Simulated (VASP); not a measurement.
# Sr3Mg8 (a cell with a defect) in VASP: notebook

The runs below take Sr3Mg8 (a cell with a defect) through single point, with PBE.

Program: VASP 6.6.1. These are calculated values, not measurements. Logs are shortened: lines on timing, memory, paths and dates and some standing lists are left out, and cuts for length are marked.

**1. The crystal as given**

The cell holds a defect, 11 atoms: a = 6.512 Å, b = 6.512 Å, c = 10.497 Å, α = 90.00°, β = 90.00°, γ = 120.00°.

**2. Single point, PBE**

INCAR

```
PREC = Accurate ; ENCUT = 520
EDIFF = 1E-7 ; ISMEAR = 1
SIGMA = 0.15 ; LREAL = F
LASPH = T ; NELM = 60
ALGO = Fast ; ISIF = 2
LWAVE = F ; LCHARG = F
GGA = PE ; NBANDS = 34
```

KPOINTS

```
Automatic mesh
0
Gamma
  3 3 2
```

POSCAR

```
Sr3Mg8
1.0
    6.5119260000      0.0000000000      0.0000000000
   -3.2559630000      5.6394980000      0.0000000000
    0.0000000000      0.0000000000     10.4967370000
Sr Mg
3 8
Direct
    0.3328378270      0.6661037915      0.0606021662
    0.6661740392      0.3327771373      0.8088916584
    0.3328401547      0.6661213463      0.4453496358
   -0.0005065101     -0.0005796615     -0.0034090594
   -0.0004874609     -0.0005440201      0.5048973791
    0.8322585502      0.6649467736      0.2514922494
    0.1680838056      0.8308704073      0.7483698029
    0.3340196434      0.1667018944      0.2514828179
    0.1680750966      0.3365838591      0.7483681834
    0.8322607410      0.1667194491      0.2514862476
    0.6623876163      0.8308826424      0.7483738994
```

Potentials or basis: VASP PAW PBE potentials, release 64 (Sr_sv, Mg).

Command:

```console
> cat potpaw_PBE.64/Sr_sv/POTCAR potpaw_PBE.64/Mg/POTCAR > POTCAR
> mpirun -np 1 vasp_std > vasp.out
```

OUTCAR:

```text
PREC = Accurate
   ENCUT = 520
   EDIFF = 1E-7
   ISMEAR = 1
   LREAL = F
   LASPH = T
   NELM = 60
   ISIF = 2
   GGA = PE

 ion  position               nearest neighbor table
   1  0.333  0.666  0.061-   7 3.77   9 3.77  11 3.77   4 3.82   4 3.82   4 3.82  10 3.82   8 3.82
                             8 3.82   6 3.82   6 3.82  10 3.82   3 4.04   2 4.60   2 4.60   2 4.60
   2  0.666  0.333  0.809-  11 3.32   9 3.32   7 3.32  11 3.32   7 3.32   9 3.32   4 4.24   4 4.24
                             4 4.24   1 4.60   1 4.60   1 4.60
   3  0.333  0.666  0.445-   7 3.68   9 3.68  11 3.68   5 3.81   5 3.81   5 3.81   6 3.84  10 3.84
                             8 3.84   6 3.84  10 3.84   8 3.84   1 4.04
   4  0.999  0.999  0.997-  11 3.23   7 3.23   9 3.23   6 3.27   8 3.27  10 3.27   1 3.82   1 3.82
                             1 3.82   2 4.24   2 4.24   2 4.24
   5  1.000  0.999  0.505-   9 3.19  11 3.19   7 3.19   6 3.26  10 3.26   8 3.26   3 3.81   3 3.81
                             3 3.81
   6  0.832  0.665  0.251-  10 3.24   8 3.24   5 3.26   8 3.27  10 3.27   4 3.27   1 3.82   1 3.82
                             3 3.84   3 3.84
   7  0.168  0.831  0.748-   5 3.19   9 3.22  11 3.22   4 3.23  11 3.29   9 3.29   2 3.32   2 3.32
                             3 3.68   1 3.77
   8  0.334  0.167  0.251-  10 3.24   6 3.24   5 3.26   6 3.27  10 3.27   4 3.27   1 3.82   1 3.82
                             3 3.84   3 3.84
   9  0.168  0.337  0.748-   5 3.19   7 3.22  11 3.22   4 3.23  11 3.29   7 3.29   2 3.32   2 3.32
                             3 3.68   1 3.77
  10  0.832  0.167  0.251-   6 3.24   8 3.24   5 3.26   8 3.27   6 3.27   4 3.27   1 3.82   1 3.82
                             3 3.84   3 3.84
  11  0.662  0.831  0.748-   5 3.19   7 3.22   9 3.22   4 3.23   9 3.29   7 3.29   2 3.32   2 3.32
                             3 3.68   1 3.77

  LATTYP: Found a hexagonal cell.
 ALAT       =     6.5119260000
 C/A-ratio  =     1.6119251048

  Lattice vectors:

 A1 = (   6.5119260000,   0.0000000000,   0.0000000000)
 A2 = (  -3.2559630000,   5.6394980000,   0.0000000000)
 A3 = (   0.0000000000,   0.0000000000,  10.4967370000)

Analysis of symmetry for initial positions (statically):
=====================================================================
 Subroutine PRICEL returns:
 Original cell was already a primitive cell.

 Routine SETGRP: Setting up the symmetry group for a
 hexagonal supercell.

 Subroutine GETGRP returns: Found  1 space group operations
 (whereof  1 operations were pure point group operations)
 out of a pool of 24 trial point group operations.

The static configuration has the point symmetry C_1 .

Analysis of symmetry for dynamics (positions and initial velocities):
[... 128 lines left out ...]
   EFERMI =   0.00;   METHOD = LEGACY
   ISMEAR =     1;   SIGMA  =   0.15  broadening in eV -4-tet -1-fermi 0-gaus
   EFERMI_NEDOS =   21; number of points for ismear=-14 and -15
   IALGO  =     68    algorithm
   IMIX   =      4    mixing-type and parameters
     AMIX     =   0.40;   BMIX     =  1.00
     AMIX_MAG =   1.60;   BMIX_MAG =  1.00
  volume/ion in A,a.u.               =      35.04       236.49
  Fermi-wavevector in a.u.,A,eV,Ry     =   0.805983  1.523088  8.838468  0.649609
  Thomas-Fermi vector in A             =   1.914330
   LORBIT       =      0    0 simple, 1 ext, 2 COOP (PROOUT), +10 PAW based schemes
   GGA     = PE    functional components
   LHFCALC =     F    Hartree Fock is set to
   AEXX    =    0.0000 exact exchange contribution
   IVDW    =     0    specifies the selected vdW correction
   LEPSILON=     F    determine dielectric tensor
   LRPA    =     F    only Hartree local field effects (RPA)
 non-spin polarized calculation
 RMM-DIIS sequential band-by-band and
 Methfessel and Paxton  Order N= 1 SIGMA  =   0.15
  energy-cutoff  :      520.00
  volume of cell :      385.48
 maximum number of plane-waves:     10410
   NGX = 25   NGY = 25   NGZ = 39

 number of electron      46.0000001 magnetization

 Free energy of the ion-electron system (eV)
  ---------------------------------------------------
  ext. energy  EPLUGINS =         0.00000000
  ---------------------------------------------------
  free energy    TOTEN  =       -16.19568321 eV

  energy without entropy =      -16.16035344  energy(sigma->0) =      -16.18390662

 E-fermi :   1.5112     XC(G=0):  -7.6137

 val. band max:        1.5069276986   @ k =  -0.3333   0.3333   0.0000
 cond. band min:       1.5500079212   @ k =   0.3333   0.3333   0.5000
 fundamental gap:      0.0430802226
 Fermi energy:         1.5112020805

 k-point     1 :       0.0000    0.0000    0.0000
  band No.  band energies     occupation
      1     -34.8387      2.00000
      2     -34.7984      2.00000
      3     -34.7051      2.00000
      4     -16.8711      2.00000
      5     -16.8711      2.00000
      6     -16.8549      2.00000
[... 359 lines left out ...]
     33       4.2418     -0.00000
     34       4.2993     -0.00000

------------------------ aborting loop because EDIFF is reached ----------------------------------------

  FORCE on cell =-STRESS in cart. coord.  units (eV):
  Direction    XX          YY          ZZ          XY          YZ          ZX
  --------------------------------------------------------------------------------------
  -------------------------------------------------------------------------------------
  Total       -1.1631720     -1.1633049     -3.5214362      0.0000196     -0.0000504      0.0000492
  in kB       -4.8344860     -4.8350385    -14.6361277      0.0000814     -0.0002095      0.0002044
  external PRESSURE =      -8.1018840 kB  Pullay stress =       0.0000000 kB

 VOLUME and BASIS-vectors are now :
 -----------------------------------------------------------------------------
  energy-cutoff  :      520.00
  volume of cell :      385.48
      direct lattice vectors                 reciprocal lattice vectors
     6.511926000  0.000000000  0.000000000     0.153564399  0.088660374  0.000000000
    -3.255963000  5.639498000  0.000000000     0.000000000  0.177320747  0.000000000
     0.000000000  0.000000000 10.496737000     0.000000000  0.000000000  0.095267701

 POSITION                                       TOTAL-FORCE (eV/Angst)
 -----------------------------------------------------------------------------------
     -0.00139      3.75649      0.63613         0.000021      0.000055     -0.029753
      3.25457      1.87670      8.49072        -0.000030     -0.000015      0.552182
     -0.00144      3.75659      4.67472         0.000097      0.000040     -0.019390
      3.25455      5.63623     10.46095         0.000051      0.000157     -0.064679
      3.25456      5.63643      5.29978         0.000014     -0.000009     -0.011715
      3.25456      3.74997      2.63985        -0.000030      0.006599     -0.037022
     -1.61073      4.68569      7.85544         0.011207     -0.006496     -0.105211
      1.63234      0.94012      2.63975        -0.005781     -0.003289     -0.036947
     -0.00141      1.89816      7.85542         0.000087      0.013010     -0.105167
      4.87679      0.94021      2.63979         0.005782     -0.003468     -0.036993
      1.60810      4.68576      7.85548        -0.011419     -0.006583     -0.105307
 -----------------------------------------------------------------------------------
    total drift:                               -0.000030      0.000042     -0.000460

  FREE ENERGIE OF THE ION-ELECTRON SYSTEM (eV)
  ---------------------------------------------------
  free  energy   TOTEN  =       -16.1956832050 eV

  energy  without entropy=      -16.1603534381  energy(sigma->0) =      -16.18390662
```

OSZICAR:

```text
N       E                     dE             d eps       ncg     rms          rms(c)
DAV:   1     0.234451401508E+03    0.23445E+03   -0.17632E+04   688   0.106E+03
DAV:   2     0.657535187341E+01   -0.22788E+03   -0.22053E+03   780   0.225E+02
DAV:   3    -0.147428118624E+02   -0.21318E+02   -0.21023E+02  1046   0.509E+01
DAV:   4    -0.162759973702E+02   -0.15332E+01   -0.15247E+01  1136   0.127E+01
[... 17 lines left out ...]
RMM:  22    -0.161956827340E+02   -0.19111E-06   -0.21561E-06   758   0.259E-03    0.779E-04
RMM:  23    -0.161956828844E+02   -0.15038E-06   -0.16696E-06   704   0.230E-03    0.847E-04
RMM:  24    -0.161956830104E+02   -0.12601E-06   -0.13851E-06   683   0.214E-03    0.903E-04
RMM:  25    -0.161956831226E+02   -0.11223E-06   -0.11941E-06   695   0.203E-03    0.946E-04
RMM:  26    -0.161956832050E+02   -0.82392E-07   -0.96002E-07   655   0.189E-03
   1 F= -.16195683E+02 E0= -.16183907E+02  d E =-.353298E-01
```

stdout:

```text
POSCAR found type information on POSCAR SrMg
[... 23 lines left out ...]
 num prob  num prob  num prob  num prob  num prob  num prob  num prob  num prob  num prob  num prob  num prob  num prob  num prob  num prob  num prob  num prob  num prob  num prob  num prob  num prob  num prob  num prob  num prob  num prob  num prob  num prob  num prob  num prob  num prob  num prob  num prob  num prob  num prob  num prob  num prob  num prob  num prob  num prob  num prob RMM:  26    -0.161956832050E+02   -0.82392E-07   -0.96002E-07   655   0.189E-03
```

It took 8.2 min on 1 thread of Intel Xeon Platinum 8259CL at 2.50GHz (Skylake/Cascade Lake), shared host; peak memory 0.5 GiB.

What came out:

```
Free energy            : -16.1957 eV
Pressure               : -0.8 GPa
Largest force          : 0.552 eV/Å
Band gap on the k mesh : none (metal or under the smearing width)
```

Forces on the atoms (eV/Å):
```
Sr   0.000  0.000 -0.030
Sr   0.000  0.000  0.552
Sr   0.000  0.000 -0.019
Mg   0.000  0.000 -0.065
Mg   0.000  0.000 -0.012
Mg   0.000  0.007 -0.037
Mg   0.011 -0.006 -0.105
Mg  -0.006 -0.003 -0.037
Mg   0.000  0.013 -0.105
Mg   0.006 -0.003 -0.037
Mg  -0.011 -0.007 -0.105
```

Stress tensor (GPa, compression positive):
```
-0.48  0.00  0.00
 0.00 -0.48  0.00
 0.00  0.00 -1.46
```

Caveat: the k mesh is coarse (spacing up to 0.37 Å⁻¹), so the values aren't converged.

**3. Single point, PBE**

INCAR

```
ALGO = Fast
EDIFF = 1E-6
ENCUT = 520
GGA = PE
ISIF = 2
ISMEAR = 1
LASPH = T
LCHARG = T
LELF = T
LREAL = F
LVHAR = T
LWAVE = F
NBANDS = 34
NELM = 80
PREC = Accurate
SIGMA = 0.15
```

KPOINTS

```
k-points
0
Gamma
  3 3 2
```

POSCAR

```
Sr3Mg8
1.0
    6.5119260000      0.0000000000      0.0000000000
   -3.2559630000      5.6394980000      0.0000000000
    0.0000000000      0.0000000000     10.4967370000
Sr Mg
3 8
Direct
    0.3328249904      0.6661459938      0.0636979854
    0.6661611945      0.3328134880      0.8675798965
    0.3328267038      0.6661635486      0.4465949752
   -0.0005145735     -0.0005349767     -0.0026095729
   -0.0004984657     -0.0004996899      0.5040152954
    0.8317807659      0.6640566235      0.2512260715
    0.1678961426      0.8310743261      0.7483605620
    0.3349342181      0.1672088544      0.2512193075
    0.1678939317      0.3362795767      0.7483593235
    0.8317846017      0.1672281824      0.2512204507
    0.6627117249      0.8310879798      0.7483632294
```

Potentials or basis: VASP PAW PBE potentials, release 64 (Sr_sv, Mg).

Command:

```console
> cat potpaw_PBE.64/Sr_sv/POTCAR potpaw_PBE.64/Mg/POTCAR > POTCAR
> mpirun -np 1 vasp_std > vasp.out
```

Wall time 5.9 min (1 thread of Intel Xeon Platinum 8259CL at 2.50GHz (Skylake/Cascade Lake), shared host); peak memory 0.47 GiB.

It converged, with:

* Free energy: -16.5620 eV
* Pressure: -1.1 GPa
* Largest force: 0.544 eV/Å
* Band gap on the k mesh: none (metal or under the smearing width)

Forces in eV/Å, atoms in the order of the input:
```
Sr   0.000  0.000 -0.016
Sr   0.000  0.000  0.544
Sr   0.000  0.000 -0.029
Mg   0.000  0.000 -0.042
Mg   0.000  0.000 -0.031
Mg   0.000 -0.009 -0.057
Mg   0.005 -0.003 -0.085
Mg   0.008  0.005 -0.057
Mg   0.000  0.006 -0.085
Mg  -0.008  0.004 -0.057
Mg  -0.005 -0.003 -0.085
```

Levels at points of the mesh, in eV from the Fermi level:
```tsv
k point	band 21	band 22	band 23	band 24	band 25	band 26
(0.00, 0.00, 0.00)	-0.58	-0.43	-0.09	-0.09	0.08	0.08
(0.00, 0.00, 0.50)	-0.87	-0.87	-0.10	-0.10	-0.03	-0.03
```

Caveat: the k mesh is coarse (spacing up to 0.37 Å⁻¹), so the values aren't converged.

**4. Single point, PBE**

INCAR

```
PREC = Accurate ; ENCUT = 520
EDIFF = 1E-6 ; ISMEAR = 1
SIGMA = 0.15 ; LREAL = F
LASPH = T ; NELM = 60
ALGO = Fast ; ISIF = 2
LWAVE = F ; LCHARG = F
GGA = PE ; NBANDS = 34
```

KPOINTS

```
regular mesh
0
Gamma
  3 3 2
```

POSCAR

```
Sr3Mg8
1.0
    6.5119260000      0.0000000000      0.0000000000
   -3.2559630000      5.6394980000      0.0000000000
    0.0000000000      0.0000000000     10.4967370000
Sr Mg
3 8
Direct
    0.3328017161      0.6661848271      0.0660108946
    0.6661521496      0.3328549811      0.9261527654
    0.3328069174      0.6662108932      0.4468267615
   -0.0005221193     -0.0004963208     -0.0028289744
   -0.0005064433     -0.0004468483      0.5027988221
    0.8319771157      0.6645199626      0.2498331624
    0.1676154574      0.8313326824      0.7505640086
    0.3344995110      0.1670443008      0.2498291612
    0.1676337098      0.3357969096      0.7505639133
    0.8319915015      0.1670879217      0.2498266842
    0.6632093856      0.8313750621      0.7505725827
```

Command:

```console
> cat potpaw_PBE.64/Sr_sv/POTCAR potpaw_PBE.64/Mg/POTCAR > POTCAR
> mpirun -np 1 vasp_std > vasp.out
```

Run time: 5.8 min. Hardware: 1 thread of Intel Xeon Platinum 8259CL at 2.50GHz (Skylake/Cascade Lake), shared host; peak memory 0.48 GiB.

The run converged. Its results:

```
Free energy            : -16.7543 eV
Pressure               : -1.2 GPa
Largest force          : 0.008 eV/Å
Band gap on the k mesh : none (metal or under the smearing width)
```

Forces in eV/Å, atoms in the order of the input:
```
Sr   0.000  0.000 -0.006
Sr   0.000  0.000 -0.008
Sr   0.000  0.000  0.005
Mg   0.000  0.000 -0.004
Mg   0.000  0.000  0.004
Mg   0.000  0.005  0.004
Mg   0.001 -0.001 -0.001
Mg  -0.004 -0.002  0.004
Mg   0.000  0.002 -0.001
Mg   0.004 -0.003  0.004
Mg  -0.002 -0.001 -0.001
```

Stress tensor (GPa, compression positive):
```
-1.46  0.00  0.00
 0.00 -1.46  0.00
 0.00  0.00 -0.80
```

Levels at points of the mesh, in eV from the Fermi level:
| k point | band 21 | band 22 | band 23 | band 24 | band 25 | band 26 |
| --- | --- | --- | --- | --- | --- | --- |
| (0.00, 0.00, 0.00) | -0.50 | -0.40 | -0.22 | -0.22 | 0.05 | 0.05 |
| (0.00, 0.00, 0.50) | -0.86 | -0.86 | -0.21 | -0.21 | 0.05 | 0.06 |

Caveat: the k mesh is coarse (spacing up to 0.37 Å⁻¹), so the values aren't converged.

(Part 1 of 2 ends here.)
